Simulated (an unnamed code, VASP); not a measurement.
# BAs: VASP beside the unnamed code

One calculation is typed for both programs; each brings its own data sets. How far apart do they land? The cell is taken from a series of runs on this material, whose earlier steps may have relaxed, scaled, displaced or heated it; both programs get it as it stands.

Method: plane waves, with VASP 6.6.1 beside it; PBE, in the unnamed code.

### Step 1. Starting point

Symmetry: I-4m2, No. 119, tetragonal system. Conventional cell: a = 3.431 Å, b = 3.431 Å, c = 4.617 Å, α = 90.00°, β = 90.00°, γ = 90.00°. Nearest to B lie 4 As at 2.07 Å. As has 4 B at 2.07 Å nearest. Farther neighbours are not listed.

### Step 2. The unnamed code: zone-centre phonons, PBE

The unnamed code runs on its PAW soft_1 files.

Second derivatives magnify differences that forces hide, and they need a tight electronic threshold.

File input.yaml:

```yaml
crystal:
  lattice:
    - [0.0, 2.4258573151, 2.308477451]
    - [2.4258573151, 0.0, 2.308477451]
    - [2.4258573151, 2.4258573151, 0.0]
  atoms:
    - { symbol: B, position: [0.0, 0.0, 0.0] }
    - { symbol: As, position: [0.75, 0.75, 0.75] }
kpoints:
  mp_grid: { grid: [12, 12, 12] }
hamiltonian:
  xc: pbe
  pseudopotentials: { kind: paw, paw: { folder: soft_1 } }
scf:
  occupations: { method: fixed }
output:
  eigenvalues: true
phonons:
  method: dfpt
  dielectric: true
  rigid_motions: translations
```

Launch:

```console
$ dft run input.yaml --threads 4 --pin off --max-ram 10240MiB --backend cpu --events-out ev --progress --plain --runs-dir out
```

Numbers of over 12 decimals in the logs are rounded to 6 here.

Log:

```text
Engine: dft, aarch64-unknown-linux-gnu
Pseudopotentials: kind: paw
Pseudopotential: B, paw, valence charge 3, recommended cutoff 420 eV (normal), soft_1/B.paw
Pseudopotential: As, paw, valence charge 15, recommended cutoff 420 eV (normal), soft_1/As.paw
Functional definition: PBE
  parameter kappa = 0.804
  parameter beta = 0.066725
  exchange = pbe_x(kappa = kappa, mu = beta*pi^2/3)
  correlation = pbe_c(beta = beta)
Crystal: 2 atoms, lattice volume = 27.170 Å³
Basis set: ecut = 420 eV, 535 PW (Γ), exchange–correlation on 48×48×48 points (8 copies of the dense FFT grid, shifted against one another)
Bands: 13, of which v1, the nominal top of the filled ones, is band 9 counted from 1 (8 counted from 0)
Symmetry: 8 space group operations
k-points: 868 of 1728 (irreducible under 1 space group operation, time reversal used)
Non-local potential: B, projectors of the file, l = 0: 2, l = 1: 2, l = 2: 1
Non-local potential: As, projectors of the file, l = 0: 2, l = 1: 2, l = 2: 3, l = 3: 1
PAW form: soft (Blöchl's): semilocal exchange-correlation on the pseudo side does not see the compensation charge
PAW one-centre angular grid: B, 110 points (default); XC on 64 Gauss nodes
PAW one-centre angular grid: As, 590 points (default); XC on 64 Gauss nodes
Initial density: superposition of atomic densities (chi_scale 0.1, normalization cell, long waves kept (reshape's long-wave potential 0.00 eV rms))
Initial wavefunctions: pseudopotential atomic-orbital guess
Functional: x = pbe(κ = 0.804, μ = 0.219515), c = pbe(β = 0.066725)
SCF iter   1: F=—  HF=-5012.717482 eV  |F-HF|=—  |Δ(HF+E_count)|=         —  Δρ=7.83e-2  dr2=2.16e0  ethr=3.10e-3  ⟨swp⟩=4.4  Hψ=57535  notcnv=0  defer=1059
preconditioner: auto → none  [insulator: Δε(μ)=1.023 eV  Ē_g=12.453 eV  n_scr=8 (ndim 8)  ℏωp=20.1 eV  f_vac=0.000  ε∞_Penn≈3.6]
SCF iter   2: F=—  HF=-5012.109667 eV  |F-HF|=—  |Δ(HF+E_count)|=   6.08e-1  Δρ=2.58e-2  dr2=1.56e-1  ethr=3.10e-3  ⟨swp⟩=2.6  Hψ=24688  notcnv=0  defer=1382
SCF iter   3: F=—  HF=-5012.079001 eV  |F-HF|=—  |Δ(HF+E_count)|=   3.07e-2  Δρ=1.12e-2  dr2=2.29e-2  ethr=8.69e-4  ⟨swp⟩=2.5  Hψ=18103  notcnv=0  defer=1688
SCF iter   4: F=—  HF=-5012.078857 eV  |F-HF|=—  |Δ(HF+E_count)|=   1.44e-4  Δρ=4.53e-3  dr2=4.37e-3  ethr=1.27e-4  ⟨swp⟩=2.9  Hψ=18524  notcnv=0  defer=1720
SCF iter   5: F=—  HF=-5012.078091 eV  |F-HF|=—  |Δ(HF+E_count)|=   7.66e-4  Δρ=1.00e-3  dr2=1.99e-4  ethr=2.43e-5  ⟨swp⟩=3.0  Hψ=20837  notcnv=0  defer=1734
SCF iter   6: F=—  HF=-5012.078107 eV  |F-HF|=—  |Δ(HF+E_count)|=   1.55e-5  Δρ=1.22e-4  dr2=2.73e-6  ethr=1.11e-6  ⟨swp⟩=3.0  Hψ=20766  notcnv=0  defer=1734
SCF iter   7: F=—  HF=-5012.078109 eV  |F-HF|=—  |Δ(HF+E_count)|=   2.33e-6  Δρ=7.67e-6  dr2=1.17e-8  ethr=1.52e-8  ⟨swp⟩=2.0  Hψ=14756  notcnv=0  defer=4
SCF iter   8: F=—  HF=-5012.078109 eV  |F-HF|=—  |Δ(HF+E_count)|=   2.74e-9  Δρ=5.06e-7  dr2=6.08e-11  ethr=1.00e-12  ⟨swp⟩=5.7  Hψ=71064  notcnv=0
SCF iter   9: F=-5012.078109 eV  HF=-5012.078109 eV  |F-HF|=9.09e-13  |Δ(HF+E_count)|=  2.36e-11  Δρ=6.35e-8  dr2=8.99e-13  ethr=1.00e-12  ⟨swp⟩=6.0  Hψ=48682  notcnv=0
SCF 1 converged in 9 iterations: F = -5012.078109 eV  dr2 = 8.99e-13
  greatest PAW one-centre occupation: 0.999 electrons in one spin orbital (limit 2), on the As atom at site 1 (counted from 0), in its partial waves of l = 2
NSCF: frozen V_eff on 83 k-points
DFPT response loops at Γ: preconditioner auto → none (the input reference at scf.mixing.eps_inf says where Resta's filter doesn't serve); β = 0.50; Broyden in place of MSR1
── the response to a field inside a basis, on 12×12×12 k-points: an SCF that follows is theirs, and a resumed run solves both again ──
Bands: 10, of which v1, the nominal top of the filled ones, is band 9 counted from 1 (8 counted from 0)
k-points: 468 of 1728 (irreducible under 2 space group operations, time reversal used)
Initial density: handed on by an earlier stage of this run
Initial wavefunctions: pseudopotential atomic-orbital guess (no wavefunctions were taken with the density)
Eigensolver: Dense (468 Hₖ)
SCF iter   1: F=—  HF=-5012.077732 eV  |F-HF|=—  |Δ(HF+E_count)|=         —  Δρ=1.19e-4  dr2=8.94e-7  ethr=1.00e-1
preconditioner: auto → none  [insulator: Δε(μ)=0.671 eV  Ē_g=9.682 eV  n_scr=8 (ndim 8)  ℏωp=20.1 eV  f_vac=0.001  ε∞_Penn≈5.3]
SCF iter   2: F=—  HF=-5012.077733 eV  |F-HF|=—  |Δ(HF+E_count)|=   1.08e-6  Δρ=6.38e-5  dr2=2.96e-7  ethr=4.97e-9
SCF iter   3: F=-5012.077734 eV  HF=-5012.077734 eV  |F-HF|=2.16e-8  |Δ(HF+E_count)|=   4.58e-7  Δρ=1.25e-5  dr2=2.57e-8  ethr=1.64e-9
SCF 1 converged in 3 iterations: F = -5012.077734 eV  dr2 = 2.57e-8
DFPT response loops at Γ: mixed as the last ones told, above
SCF converged after 9 iterations
Free energy (F): -5012.078109 eV
Harris-Foulkes:  -5012.078109 eV  (|F-HF|=9.09e-13)
Internal energy: -5012.078109 eV  (E = F + TS)
E sigma→0 (E₀):  -5012.078109 eV
Fermi energy:    11.053101 eV
--- Per-component energies (eV) ---
  E_band       = -217.289568
  E_kinetic    = 147.014653
  E_local      = -1951.382791  (includes V_loc(G=0)·N_el)
  E_nonlocal   = -384.199760
  E_hartree    = 1100.096994
  E_xc         = -103.407536
  E_vxc        = -112.713159  (∫ρ·V_xc dr)
  E_paw        = -2092.428317  (= ΣΔE_a)
  E_vpaw       = -116.202470  (= ΣTr[D̂ρ^β])
  E_aug_tail   = -0.000002  (compensation charges beyond the density's cutoff)
  E_ewald      = -1727.771348
  E_smearing   = -0.000000  (= −TS)
  E_closure    = 0.000000  (closes the sum)
  Σ components = -5012.078109   (vs F -5012.078109, Δ=0.00e0)
--- Band table (eV; the first three rows and the last of 868) ---
  k-point 0: bands = [... 5 lower, -4.6781, 10.5974, 10.5974, 11.0531, 13.8323, 14.1563, 14.1563, 15.4302]
  k-point 1: bands = [... 5 lower, -4.5635, 9.6815, 10.3700, 10.7217, 14.0177, 14.4037, 14.4323, 16.0640]
  k-point 2: bands = [... 5 lower, -4.2236, 7.7871, 9.8808, 10.2607, 13.9780, 14.9370, 14.9843, 17.4162]
  k-point 867: bands = [... 5 lower, -1.7948, 1.9534, 8.6437, 9.2072, 13.3290, 15.3413, 15.8858, 19.6689]
--- Phonons (Γ-DFPT): 4 representative perturbations + reference, on 868 of 1728 k-points (Σ response iterations 12) ---
  k mesh reduced under 1 symmetry operation, with k and −k counted as one. Each operation leaves every solved perturbation unchanged. A smaller set is not considered because the run solves the response to a homogeneous field
  ASR residual: 4.183e-5 → 0.000e0 eV/Å²; symmetrization residual: 2.178e-6 eV/Å²
  ASR residual per site (eV/Å²): 4.18e-5 8.06e-6
  Γ frequencies (cm⁻¹): 0.00 0.00 0.00 690.10 690.10 692.62
  ε∞ (high-frequency dielectric tensor):
       10.108244    -0.000000     0.000000
       -0.000000    10.108244     0.000000
        0.000000     0.000000     9.277424
  ε⁰ (static dielectric tensor: ions relaxed, cell fixed):
       10.200485    -0.000000    -0.000000
       -0.000000    10.200485     0.000000
       -0.000000     0.000000     9.396830
  ε⁰ − ε∞ (ionic part):
        0.092241     0.000000    -0.000000
        0.000000     0.092241     0.000000
       -0.000000     0.000000     0.119406
  softest optical mode at Γ: 690.10 cm⁻¹; the repairs (sum rule, projections) moved no ω² at Γ by more than (1.18 cm⁻¹)²
  Born effective charges Z* (e; rows j = field, columns β = displacement):
    site 0:
        -0.47868   -0.00000    0.00000
         0.00000   -0.47868   -0.00000
         0.00000   -0.00000   -0.54662
    site 1:
         0.47868    0.00000   -0.00000
         0.00000    0.47868    0.00000
         0.00000    0.00000    0.54662
  Z* charge neutrality: 3.322e-4 e pre-enforcement
  solved inside a basis spanned on kpoints, on 12×12×12 k-points, its susceptibility summed on 16×16×16: ε∞ is read to err by 2.8e-2, Z* by 1.6e-2 e (field_mesh: kpoints solves on kpoints); Z* is corrected for what the basis lacks
  optical modes at Γ without the LO–TO term, one row a degenerate level:
      ω (cm⁻¹)  modes    IR ((D/Å)²/amu)
        690.10      2             1.1192
        692.62      1             0.7297
  optical modes at Γ + LO–TO along q̂ = [1.0000, 0.0000, 0.0000]:
      ω (cm⁻¹)  modes    IR ((D/Å)²/amu)
        690.10      1             0.5596
        692.62      1             0.7297
        693.24      1             0.5596
  optical modes at Γ + LO–TO along q̂ = [0.0000, 1.0000, 0.0000]:
      ω (cm⁻¹)  modes    IR ((D/Å)²/amu)
        690.10      1             0.5596
        692.62      1             0.7297
        693.24      1             0.5596
  optical modes at Γ + LO–TO along q̂ = [0.0000, 0.0000, 1.0000]:
      ω (cm⁻¹)  modes    IR ((D/Å)²/amu)
        690.10      2             1.1192
        697.06      1             0.7297
```

The job ended after 67 s (4 threads of Arm Neoverse V2, shared host; peak memory 1.4 GiB).

Reading the cycles: dr2 is the Hartree energy of the density residual (eV), the measure of convergence; HF is the Harris–Foulkes estimate of the energy, which meets the free energy F at convergence.

[end of part 1 of 2]

[Lines on the potential files, build, host, timing and source positions are cut from VASP's logs without a mark.]

[Logs are printed without paths, hosts, clocks, repeated set-up lines and the standing remarks that a program may print on its own settings, such as how far it seeks lower states.]

[Hosts, paths, dates, database ids (printed as entryN), source tags and the programs' standing remarks are cut or masked in the printed files.]

[VASP runs that did not converge can be left out without a line of their own.]
